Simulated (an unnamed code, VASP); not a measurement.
# Cr2CdS4: VASP beside the unnamed code, part 2 of 2

One calculation is typed for both programs; each brings its own data sets and cutoff. How far apart do they land? The cell is taken from a series of VASP runs on this material, whose earlier steps may have relaxed, scaled or displaced it; both programs get it as it stands.

VASP 6.6.1 and the unnamed code.

So far. Step 2 (unnamed code: single point, PBE, DFT+U): The run ends at a pressure of 4.73 GPa, with forces up to 0.043 eV/Å.

In doubt: warnings of the run leave room for a lower electronic state, so energies may not be the lowest and differences between runs may mislead.

### Step 3. VASP: single point, PBE, DFT+U

Level of this step: PBE, DFT+U (Cr d 3.5 eV), spin-polarised from an antiferromagnetic start; plane waves and PAW (Cr_pv, Cd, S) (VASP).

The same cell, functional, mesh and smearing now go to VASP, with its own data sets and cutoff.

Lines of VASP's logs that name or quote its potential files are left out.

INCAR reads:

```
SYSTEM = Cr2CdS4
PREC = Normal
ENCUT = 350
EDIFF = 1E-06
NELM = 150
ISMEAR = -1
SIGMA = 0.1
LREAL = .FALSE.
ALGO = Normal
GGA = PE
NBANDS = 77
ISPIN = 2
MAGMOM = 3 3 -3 -3 0 0 0 0 0 0 0 0 0 0
LDAU = .TRUE.
LDAUTYPE = 2
LDAUL = 2 -1 -1
LDAUU = 3.5 0 0
LDAUJ = 0 0 0
LDAUPRINT = 1
LASPH = .TRUE.
LMAXMIX = 4
LORBIT = 11
LWAVE = .FALSE.
LCHARG = .TRUE.
KPAR = 4
AMIX = 0.2
BMIX = 1E-04
AMIX_MAG = 0.8
BMIX_MAG = 1E-04
```

POSCAR reads:

```
Cr2CdS4
1.0
    0.0000000000      5.1087000000      5.1087000000
    5.1087000000      0.0000000000      5.1087000000
    5.1087000000      5.1087000000      0.0000000000
Cr Cd S
4 2 8
Direct
    0.6250000000      0.6250000000      0.6250000000
    0.1250000000      0.6250000000      0.6250000000
    0.6250000000      0.6250000000      0.1250000000
    0.6250000000      0.1250000000      0.6250000000
    0.0000000000      0.0000000000      0.0000000000
    0.2500000000      0.2500000000      0.2500000000
    0.3893000000      0.3893000000      0.3893000000
    0.4179000000      0.8607000000      0.8607000000
    0.3893000000      0.3893000000      0.8321000000
    0.8607000000      0.4179000000      0.8607000000
    0.8321000000      0.3893000000      0.3893000000
    0.8607000000      0.8607000000      0.8607000000
    0.3893000000      0.8321000000      0.3893000000
    0.8607000000      0.8607000000      0.4179000000
```

KPOINTS reads:

```
Automatic mesh
0
Gamma
6 6 6
0 0 0
```

PAW data sets: Cr_pv, Cd and S (PBE family, release 64).

Started as:

```console
> mpirun -np 4 vasp_std
```

Numbers of over 12 decimals in the logs are rounded to 6 here.

Log:

```text
[banner, memory and clock lines left out]
running    4 mpi-ranks, on    1 nodes
 distrk:  each k-point on    1 cores,    4 groups
 distr:  one band on    1 cores,    1 groups

 POSCAR found type information on POSCAR CrCdS
 POSCAR found :  3 types and      14 ions
 LDA part: xc-table for (Slater+PW92), standard interpolation
 POSCAR, INCAR and KPOINTS ok, starting setup
 FFT: planning ... GRIDC
 FFT: planning ... GRID_SOFT
 FFT: planning ... GRID
 WAVECAR not read
 entering main loop
       N       E                     dE             d eps       ncg     rms          rms(c)
DAV:   1     0.101830925645E+04    0.10183E+04   -0.50243E+04 10608   0.115E+03
DAV:   2     0.285987246857E+02   -0.98971E+03   -0.94383E+03  9775   0.359E+02
DAV:   3    -0.740024546801E+02   -0.10260E+03   -0.10026E+03 11531   0.113E+02
DAV:   4    -0.776102928308E+02   -0.36078E+01   -0.35921E+01 11144   0.202E+01
DAV:   5    -0.777011148029E+02   -0.90822E-01   -0.90753E-01 11705   0.347E+00    0.315E+01
DAV:   6    -0.731635516900E+02    0.45376E+01   -0.36224E+01 11605   0.301E+01    0.204E+01
DAV:   7    -0.735677564688E+02   -0.40420E+00   -0.50378E+00 10245   0.998E+00    0.172E+01
DAV:   8    -0.736143328553E+02   -0.46576E-01   -0.17825E+00 11113   0.583E+00    0.115E+01
DAV:   9    -0.737310237538E+02   -0.11669E+00   -0.51527E-01 10407   0.404E+00    0.368E+00
DAV:  10    -0.737516086608E+02   -0.20585E-01   -0.30144E-02 10656   0.115E+00    0.123E+00
DAV:  11    -0.737516136537E+02   -0.49929E-05   -0.91618E-03 10606   0.473E-01    0.619E-01
DAV:  12    -0.737511712111E+02    0.44244E-03   -0.56616E-03 10784   0.278E-01    0.288E-01
DAV:  13    -0.737514781074E+02   -0.30690E-03   -0.58905E-04 11601   0.119E-01    0.214E-01
DAV:  14    -0.737516278798E+02   -0.14977E-03   -0.24261E-04 10880   0.107E-01    0.134E-01
DAV:  15    -0.737517431476E+02   -0.11527E-03   -0.73196E-05 11715   0.706E-02    0.381E-02
DAV:  16    -0.737517640783E+02   -0.20931E-04   -0.45599E-05 10555   0.258E-02    0.103E-02
DAV:  17    -0.737517644554E+02   -0.37712E-06   -0.39464E-06  9611   0.964E-03
   1 F= -.73751764E+02 E0= -.73751536E+02  d E =-.456369E-03  mag=     0.0000
```

OUTCAR, selected parts (step 3):

```text
ion  position               nearest neighbor table
   1  0.625  0.625  0.625-   8 2.42   9 2.42  10 2.42  11 2.42  13 2.42  14 2.42
   2  0.125  0.625  0.625-   9 2.42  10 2.42  13 2.42  14 2.42   7 2.42  12 2.42
   3  0.625  0.625  0.125-   8 2.42  10 2.42  11 2.42  13 2.42  12 2.42   7 2.42
   4  0.625  0.125  0.625-   8 2.42   9 2.42  11 2.42  14 2.42  12 2.42   7 2.42
   5  0.000  0.000  0.000-  12 2.47  10 2.47   8 2.47  14 2.47
   6  0.250  0.250  0.250-   7 2.47   9 2.47  11 2.47  13 2.47
   7  0.389  0.389  0.389-   2 2.42   3 2.42   4 2.42   6 2.47
   8  0.418  0.861  0.861-   3 2.42   4 2.42   1 2.42   5 2.47
   9  0.389  0.389  0.832-   2 2.42   4 2.42   1 2.42   6 2.47
  10  0.861  0.418  0.861-   2 2.42   3 2.42   1 2.42   5 2.47
  11  0.832  0.389  0.389-   3 2.42   4 2.42   1 2.42   6 2.47
  12  0.861  0.861  0.861-   2 2.42   3 2.42   4 2.42   5 2.47
  13  0.389  0.832  0.389-   2 2.42   3 2.42   1 2.42   6 2.47
  14  0.861  0.861  0.418-   2 2.42   4 2.42   1 2.42   5 2.47

  LATTYP: Found a face centered cubic cell.
 ALAT       =    10.2174000000

 Subroutine GETGRP returns: Found 48 space group operations
 (whereof 24 operations were pure point group operations)

The static configuration has the point symmetry T_d .
 The point group associated with its full space group is O_h .

 Found     30 irreducible k-points:

   k-points           NKPTS =     30   k-points in BZ     NKDIM =     30   number of bands    NBANDS=     77

   dimension x,y,z NGX =    36 NGY =   36 NGZ =   36
   dimension x,y,z NGXF=    72 NGYF=   72 NGZF=   72

   ENCUT  =  350.0 eV  25.72 Ry    5.07 a.u.  11.02 11.02 11.02*2*pi/ulx,y,z

   NELECT =     120.0000    total number of electrons

 k-points in reciprocal lattice and weights: Automatic mesh
   0.00000000  0.00000000  0.00000000       0.005
   0.16666667  0.00000000  0.00000000       0.037
   0.33333333  0.00000000  0.00000000       0.037
   0.50000000  0.00000000  0.00000000       0.019
   0.16666667  0.16666667  0.00000000       0.019
   0.00000000  0.16666667  0.16666667       0.009
   0.33333333  0.16666667  0.00000000       0.074
   0.00000000  0.33333333  0.16666667       0.037
   0.50000000  0.16666667  0.00000000       0.074
[...]
0.16666667 -0.33333333  0.50000000       0.019
   0.50000000  0.16666667 -0.33333333       0.019

atom =   1  type =  1  l = 2

 onsite density matrix

spin component  1

  0.9158 -0.0025  0.0071 -0.0027 -0.0010
 -0.0025  0.9133 -0.0012 -0.0025  0.0022
  0.0071 -0.0012  0.3796 -0.0027 -0.0077
 -0.0027 -0.0025 -0.0027  0.9158 -0.0066
 -0.0010  0.0022 -0.0077 -0.0066  0.3885

spin component  2

  0.0284  0.0009 -0.0038  0.0012 -0.0001
  0.0009  0.0317  0.0019  0.0009 -0.0033
 -0.0038  0.0019  0.2130  0.0020  0.0040
  0.0012  0.0009  0.0020  0.0284  0.0032
 -0.0001 -0.0033  0.0040  0.0032  0.2084

 occupancies and eigenvectors

  o =  0.0270  v =  0.0000  0.0000  0.0000  0.0000  0.0000 -0.7069 -0.0000 -0.0218  0.7069 -0.0126      0.0000  0.0000  0.0000  0.0000  0.0000  0.0000  0.0000  0.0000  0.0000  0.0000
  o =  0.0288  v =  0.0000  0.0000  0.0000  0.0000  0.0000  0.6299 -0.4539  0.0113  0.6299 -0.0196      0.0000  0.0000  0.0000  0.0000  0.0000  0.0000  0.0000  0.0000  0.0000  0.0000
  o =  0.0323  v =  0.0000  0.0000  0.0000  0.0000  0.0000 -0.3212 -0.8908  0.0065 -0.3212 -0.0112      0.0000  0.0000  0.0000  0.0000  0.0000  0.0000  0.0000  0.0000  0.0000  0.0000
  o =  0.2062  v =  0.0000  0.0000  0.0000  0.0000  0.0000 -0.0101  0.0218  0.4998 -0.0101 -0.8657      0.0000  0.0000  0.0000  0.0000  0.0000  0.0000  0.0000  0.0000  0.0000  0.0000
  o =  0.2155  v =  0.0000  0.0000  0.0000  0.0000  0.0000  0.0178 -0.0000 -0.8658 -0.0178 -0.4998      0.0000  0.0000  0.0000  0.0000  0.0000  0.0000  0.0000  0.0000  0.0000  0.0000
  o =  0.3750  v =  0.0104 -0.0000 -0.8659 -0.0104 -0.4999  0.0000  0.0000  0.0000  0.0000  0.0000      0.0000  0.0000  0.0000  0.0000  0.0000  0.0000  0.0000  0.0000  0.0000  0.0000
[...]
o =  0.9187  v =  0.0000  0.0000  0.0000  0.0000  0.0000 -0.7070  0.0000  0.0127 -0.7070  0.0073      0.0000  0.0000  0.0000  0.0000  0.0000  0.0000  0.0000  0.0000  0.0000  0.0000

 average (electrostatic) potential at core
       1 -71.8193       2 -71.8193       3 -71.8193       4 -71.8193       5 -36.6090
       6 -36.6090       7 -86.3552       8 -86.3552       9 -86.3552      10 -86.3552
      11 -86.3552      12 -86.3552      13 -86.3552      14 -86.3552

 E-fermi :   5.0873

 spin component 1
 k-point     1 :       0.0000    0.0000    0.0000
  band No.  band energies     occupation
    ...
     56       2.9963      1.00000
     57       3.3104      1.00000
     58       4.3854      0.99911
     59       4.3884      0.99908
     60       4.3922      0.99904
     61       6.3456      0.00000
     62       6.5037      0.00000
     63       6.6876      0.00000
     64       6.7159      0.00000
     65       6.9630      0.00000
    ...

 k-point     2 :       0.1667    0.0000    0.0000
  band No.  band energies     occupation
    ...
     56       3.0249      1.00000
     57       3.2129      1.00000
     58       3.9033      0.99999
     59       4.3464      0.99939
     60       4.3590      0.99931
     61       6.4357      0.00000
     62       6.5000      0.00000
     63       6.6526      0.00000
     64       6.7960      0.00000
     65       6.8348      0.00000
    ...

 k-point     3 :       0.3333    0.0000    0.0000
  band No.  band energies     occupation
    ...
     56       3.1089      1.00000
     57       3.1970      1.00000
     58       3.4115      1.00000
     59       4.1729      0.99989
     60       4.2147      0.99984
     61       6.3113      0.00000
     62       6.4571      0.00000
     63       6.5929      0.00000
     64       6.6236      0.00000
     65       7.1136      0.00000
    ...

 k-point     4 :       0.5000    0.0000    0.0000
  band No.  band energies     occupation
    ...
     56       3.1787      1.00000
     57       3.3877      1.00000
     58       3.6890      1.00000
     59       3.9992      0.99998
     60       4.0025      0.99998
     61       6.2599      0.00001
     62       6.4383      0.00000
     63       6.5213      0.00000
     64       6.5676      0.00000
     65       7.2127      0.00000
    ...

 k-point     5 :       0.1667    0.1667    0.0000
  band No.  band energies     occupation
    ...
     56       3.0503      1.00000
     57       3.2414      1.00000
     58       3.9210      0.99999
     59       4.2543      0.99976
     60       4.2555      0.99976
     61       6.3872      0.00000
     62       6.4061      0.00000
     63       6.6294      0.00000
     64       6.8420      0.00000
     65       6.9366      0.00000
    ...

 k-point     6 :       0.0000    0.1667    0.1667
  band No.  band energies     occupation
    ...
     56       3.0493      1.00000
     57       3.2798      1.00000
     58       3.9122      0.99999
     59       4.2549      0.99976
     60       4.2631      0.99974
     61       6.2534      0.00001
     62       6.6358      0.00000
     63       6.6771      0.00000
     64       6.7269      0.00000
     65       6.7583      0.00000
    ...

  Total        8.6174600      8.3393663      8.3393663      0.0000000      0.0000000      0.0000000
  in kB       51.7760198     50.1051583     50.1051583      0.0000000      0.0000000      0.0000000
  external PRESSURE =      50.6621122 kB  Pullay stress =       0.0000000 kB

  energy-cutoff  :      350.00
  volume of cell :      266.66
      direct lattice vectors                 reciprocal lattice vectors
     0.000000000  5.108700000  5.108700000    -0.097872257  0.097872257  0.097872257
     5.108700000  0.000000000  5.108700000     0.097872257 -0.097872257  0.097872257
     5.108700000  5.108700000  0.000000000     0.097872257  0.097872257 -0.097872257

 POSITION                                       TOTAL-FORCE (eV/Angst)
 -----------------------------------------------------------------------------------
      6.38587      6.38587      6.38587         0.000000      0.000000      0.000000
      6.38587      3.83152      3.83152         0.000000      0.000000      0.000000
      3.83152      3.83152      6.38587         0.000000      0.000000      0.000000
      3.83152      6.38587      3.83152         0.000000      0.000000      0.000000
      0.00000      0.00000      0.00000         0.000000      0.000000      0.000000
      2.55435      2.55435      2.55435         0.000000      0.000000      0.000000
      3.97763      3.97763      3.97763        -0.040225     -0.012994     -0.012994
      8.79412      6.53198      6.53198         0.040225     -0.012994     -0.012994
      6.23977      6.23977      3.97763         0.040225      0.012994     -0.012994
      6.53198      8.79412      6.53198        -0.040225      0.012994     -0.012994
      3.97763      6.23977      6.23977        -0.040225      0.012994      0.012994
      8.79412      8.79412      8.79412         0.040225      0.012994      0.012994
      6.23977      3.97763      6.23977         0.040225     -0.012994      0.012994
      6.53198      6.53198      8.79412        -0.040225     -0.012994      0.012994
 -----------------------------------------------------------------------------------
    total drift:                                0.000000      0.000000      0.000000

  FREE ENERGIE OF THE ION-ELECTRON SYSTEM (eV)
  ---------------------------------------------------
  free  energy   TOTEN  =       -73.7517644554 eV

  energy  without entropy=      -73.7513080868  energy(sigma->0) =      -73.75153627

 total charge
# of ion       s       p       d       tot
------------------------------------------
    1        0.286   6.285   3.998  10.568
    2        0.286   6.285   3.998  10.568
    3        0.286   6.285   3.998  10.568
    4        0.286   6.285   3.998  10.568
    5        0.443   0.369   9.540  10.352
    6        0.443   0.369   9.540  10.352
    7        1.325   2.445   0.000   3.770
    8        1.325   2.445   0.000   3.770
    9        1.325   2.445   0.000   3.770
   10        1.325   2.445   0.000   3.770
   11        1.325   2.445   0.000   3.770
   12        1.325   2.445   0.000   3.770
   13        1.325   2.445   0.000   3.770
   14        1.325   2.445   0.000   3.770
--------------------------------------------------
tot         12.627  45.438  35.072  93.136

 magnetization (x)
# of ion       s       p       d       tot
------------------------------------------
    1        0.027   0.031   2.995   3.053
    2        0.027   0.031   2.995   3.053
    3       -0.027  -0.031  -2.995  -3.053
    4       -0.027  -0.031  -2.995  -3.053
    5        0.000   0.000   0.000   0.000
    6        0.000   0.000   0.000   0.000
    7        0.003   0.032   0.000   0.035
    8        0.003   0.032   0.000   0.035
    9       -0.003  -0.032   0.000  -0.035
   10       -0.003  -0.032   0.000  -0.035
   11        0.003   0.032   0.000   0.035
   12        0.003   0.032   0.000   0.035
   13       -0.003  -0.032   0.000  -0.035
   14       -0.003  -0.032   0.000  -0.035
--------------------------------------------------
tot          0.000   0.000   0.000   0.000

[... 6 further parts left out ...]
```

The run ends at a pressure of 5.07 GPa, with forces up to 0.044 eV/Å.

### Step 4. Side by side

Known differences besides the potentials themselves: U acts on the PAW sphere in VASP and on atomic orbitals in the unnamed code, so only states and trends compare; the data sets hold 144 valence electrons in the unnamed code (default PAW (the set named soft_2) files) and 120 in VASP; the cutoff is 420 eV in the unnamed code and 350 eV in VASP (PREC = Normal); site moments are counted in spheres of each program's own size. Total energies have different zeros and are not compared.

The two programs side by side:

```
              quantity  unnamed  VASP  difference
        pressure (GPa)    4.73   5.07       -0.34
gap on the k mesh (eV)   1.130  1.348      -0.218
    moment on Cr1 (μB)    2.87   3.05       -0.18
    moment on Cr2 (μB)    2.87   3.05       -0.18
    moment on Cr3 (μB)   -2.87  -3.05       +0.18
    moment on Cr4 (μB)   -2.87  -3.05       +0.18
```

At this near-relaxed geometry the largest component of a force difference is 43 meV/Å. A gap on the mesh is an upper bound, since the band edges may lie between its points.

### Step 5. What came out

```json
{"difference in gap on the k mesh (single point, PBE, DFT+U)": "-0.22 eV", "r.m.s. force difference (single point, PBE, DFT+U)": "31 meV/Å"}
```

**Reading.** The difference in gap on the k mesh is -0.22 eV (single point, PBE, DFT+U). How closely two codes agree says nothing of how well the functional describes the real material.

[Lines on the potential files, build, host, timing and source positions are cut from VASP's logs without a mark.]

[Logs are printed without paths, hosts, clocks, repeated set-up lines and the standing remarks that a program may print on its own settings, such as how far it seeks lower states.]

[Hosts, paths, dates, database ids (printed as entryN), source tags and the programs' standing remarks are cut or masked in the printed files.]
